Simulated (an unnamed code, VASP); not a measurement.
# Cross-check of InSe between VASP and the unnamed code, part 3 of 3

One calculation is typed for both programs; each brings its own data sets. How far apart do they land? Of the first pair: The cell is taken from a series of runs on this material, whose earlier steps may have relaxed, scaled, displaced or heated it; both programs get it as it stands.

VASP 6.6.1 and the unnamed code.

So far. Step 6 (VASP: single point, PBE with D3(BJ), pair 2): The run ends at a pressure of 6.06 GPa, with forces up to 0.017 eV/Å.

### 8. The unnamed code: relaxation, PBE with D3(BJ)

Level of this step: the unnamed code beside VASP: Kohn-Sham DFT, plane waves, PBE with D3(BJ) (unnamed code).

This run makes the geometry at which the two programs are then compared. The cell compared in this pair holds 105.61 Å³, against 101.92 Å³ for the pair before.

The structure compared here is the end of the unnamed-code relaxation.

Input file input.yaml:

```yaml
crystal:
  lattice:
    - [2.018405804, 1.1653271343, 8.3011384018]
    - [-2.018405804, 1.1653271343, 8.3011384018]
    - [0.0, -2.3306542686, 8.3011384018]
  atoms:
    - { symbol: In, position: [-3.43786e-05, -3.43786e-05, -3.43786e-05] }
    - { symbol: In, position: [0.8878102268, 0.8878102268, 0.8878102268] }
    - { symbol: Se, position: [0.3848648817, 0.3848648817, 0.3848648817] }
    - { symbol: Se, position: [0.1696592701, 0.1696592701, 0.1696592701] }
kpoints:
  mp_grid: { grid: [8, 8, 8] }
scf:
  occupations: { method: fermi_dirac, width: 0.02 }
hamiltonian:
  xc: pbe
  pseudopotentials: { kind: paw, paw: { folder: soft_1 } }
  dispersion: d3bj
basis:
  ecutwfc: 600
output:
  forces: true
  stress: true
  write_density: true
  write_potential: true
  elf: true
  volumetric_format: npy
relax:
  f_tol: 0.005
  max_steps: 70
  cell: { stress_tol: 0.02, p_target: 4 }
```

Launch:

```sh
dft run input.yaml --threads 4 --pin off --max-ram 10240MiB --backend cpu --events-out ev --progress --plain --runs-dir out
```

Numbers of over 12 decimals in the logs are rounded to 6 here.

Output:

```text
[...]
Crystal: 4 atoms, lattice volume = 117.151 Å³
Basis set: ecut = 600 eV, 3879 PW (Γ), FFT grids on a1−a2, a2, −a2+a3, exchange–correlation on 72×144×72 points (8 copies of the dense FFT grid, shifted against one another)
Bands: 35, of which v1, the nominal top of the filled ones, is band 29 counted from 1 (28 counted from 0)
Symmetry: 6 space group operations
[...]
cell:  # Å, volume = 105.6120 Å³
    - [1.961010, 1.132190, 7.927989]
    - [-1.961010, 1.132190, 7.927989]
    - [4.905353655831471e-18, -2.264379, 7.927989]
  atoms:
    - { symbol: In, position: [0.00122477, 0.00122477, 0.00122477] }
    - { symbol: In, position: [0.886442, 0.886442, 0.886442] }
    - { symbol: Se, position: [0.389912, 0.389912, 0.389912] }
    - { symbol: Se, position: [0.164720, 0.164720, 0.164720] }
[key lines of the parts left out:]
SCF converged after 6 iterations
Free energy (F): -22137.116338 eV
Fermi energy:    8.824197 eV
P = ⅓ Tr σ = 3.9997 GPa (39.997 kbar)
```

Together with a second run for the bands (not shown), it took 90 s on 4 threads of Arm Neoverse V2, shared host.

### 9. VASP: single point, PBE with D3(BJ), pair 3

The same cell, functional, mesh and smearing now go to VASP, with its own data sets.

Input file INCAR:

```
SYSTEM = InSe
PREC = Accurate
ENCUT = 500
EDIFF = 1E-06
NELM = 120
ISMEAR = -1
SIGMA = 0.02
LREAL = .FALSE.
ALGO = Normal
GGA = PE
IVDW = 12
NBANDS = 25
LORBIT = 11
LWAVE = .FALSE.
LCHARG = .FALSE.
ISIF = 2
LASPH = .TRUE.
GGA_COMPAT = .FALSE.
EFERMI = MIDGAP
KPAR = 2
```

Input file POSCAR:

```
InSe
1.0
    1.9610097567      1.1321895109      7.9279890487
   -1.9610097567      1.1321895109      7.9279890487
    0.0000000000     -2.2643790219      7.9279890487
In Se
2 2
Direct
    0.0012247727      0.0012247727      0.0012247727
    0.8864424686      0.8864424686      0.8864424686
    0.3899124984      0.3899124984      0.3899124984
    0.1647202603      0.1647202603      0.1647202603
```

Input file KPOINTS:

```
Automatic mesh
0
Gamma
8 8 8
0 0 0
```

PAW data sets: In_d and Se (PBE family, release 64).

Launch:

```sh
mpirun -np 2 vasp_std
```

Output:

```text
[... set-up lines as in an earlier step ...]
 entering main loop
       N       E                     dE             d eps       ncg     rms          rms(c)
DAV:   1     0.331819325806E+03    0.33182E+03   -0.17270E+04  3258   0.169E+03
DAV:   2     0.225949795003E+02   -0.30922E+03   -0.30261E+03  3338   0.404E+02
DAV:   3    -0.128646981264E+02   -0.35460E+02   -0.34869E+02  4150   0.148E+02
DAV:   4    -0.142537674214E+02   -0.13891E+01   -0.13866E+01  3793   0.311E+01
[...]
DAV:  12    -0.138803817028E+02    0.31552E-05   -0.13989E-05  5185   0.424E-02    0.147E-02
DAV:  13    -0.138803839253E+02   -0.22225E-05   -0.43988E-06  2908   0.133E-02    0.884E-03
DAV:  14    -0.138803847055E+02   -0.78017E-06   -0.25266E-06  2917   0.187E-02
   1 F= -.15225188E+02 E0= -.15225188E+02  d E =-.376735E-08
```

From OUTCAR (step 9):

```text
 Edisp (eV)   -1.34480

  Total       2.67706     2.67706     2.67324     0.00000    -0.00000     0.00000
  in kB      40.61205    40.61205    40.55409     0.00000    -0.00000     0.00000
  external pressure =       40.59 kB  Pullay stress =        0.00 kB

 POSITION                                       TOTAL-FORCE (eV/Angst)
 -----------------------------------------------------------------------------------
      0.00000     -0.00000      0.02913         0.000000      0.000000     -0.017328
      0.00000     -0.00000     21.08312         0.000000     -0.000000      0.017106
      0.00000     -0.00000      9.27367         0.000000     -0.000000      0.016358
      0.00000     -0.00000      3.91770         0.000000      0.000000     -0.016136
 -----------------------------------------------------------------------------------
    total drift:                                0.000000      0.000000     -0.000502

  FREE ENERGIE OF THE ION-ELECTRON SYSTEM (eV)
  ---------------------------------------------------
  free  energy   TOTEN  =       -15.2251879595 eV

  energy  without entropy=      -15.2251879557  energy(sigma->0) =      -15.22518796

[... 1 part as in an earlier step ...]

[... 2 further parts left out ...]
[key lines of the parts left out:]
E-fermi :   5.4591
```

The run ends at a pressure of 4.06 GPa, with forces up to 0.017 eV/Å.

### 10. Side by side

What differs besides the data sets and the points named for the pairs above, as far as they apply: the data sets hold 58 valence electrons in the unnamed code (on its PAW soft_1 files) and 38 in VASP. Total energies have different zeros and are not compared.

The two programs side by side:

| quantity | unnamed code | VASP | difference |
| --- | --- | --- | --- |
| pressure (GPa) | 4.00 | 4.06 | -0.06 |
| gap on the k mesh (eV) | 0.552 | 0.539 | +0.013 |

The largest component of a force difference here is 17 meV/Å. A gap on the mesh is an upper bound, since the band edges may lie between its points.

### 11. Results

```json
{
  "difference in volume (relaxation of cell and atoms, PBE with D3(BJ))": "-0.083 %",
  "difference in gap on the k mesh (single point, PBE with D3(BJ), pair 2)": "0.013 eV",
  "r.m.s. force difference (single point, PBE with D3(BJ), pair 2)": "10 meV/Å",
  "difference in gap on the k mesh (single point, PBE with D3(BJ), pair 3)": "0.013 eV",
  "r.m.s. force difference (single point, PBE with D3(BJ), pair 3)": "9.6 meV/Å"
}
```

In words: The r.m.s. force difference is 10 meV/Å (single point, PBE with D3(BJ), pair 2), within the 12 meV/Å picked in this series as the mark of a large difference. The data sets hold unlike numbers of valence electrons (58 in the unnamed code and 38 in VASP), so part of the differences may come from the potentials. 3 further pairs of this series are not shown here. Such differences can come from data sets, numerical settings and the points named under the comparisons, not from the functional's error against experiment.

[Lines on the potential files, build, host, timing and source positions are cut from VASP's logs without a mark.]

[Logs are printed without paths, hosts, clocks, repeated set-up lines and the standing remarks that a program may print on its own settings, such as how far it seeks lower states.]

[Hosts, paths, dates, database ids (printed as entryN), source tags and the programs' standing remarks are cut or masked in the printed files.]

[VASP runs that did not converge can be left out without a line of their own.]
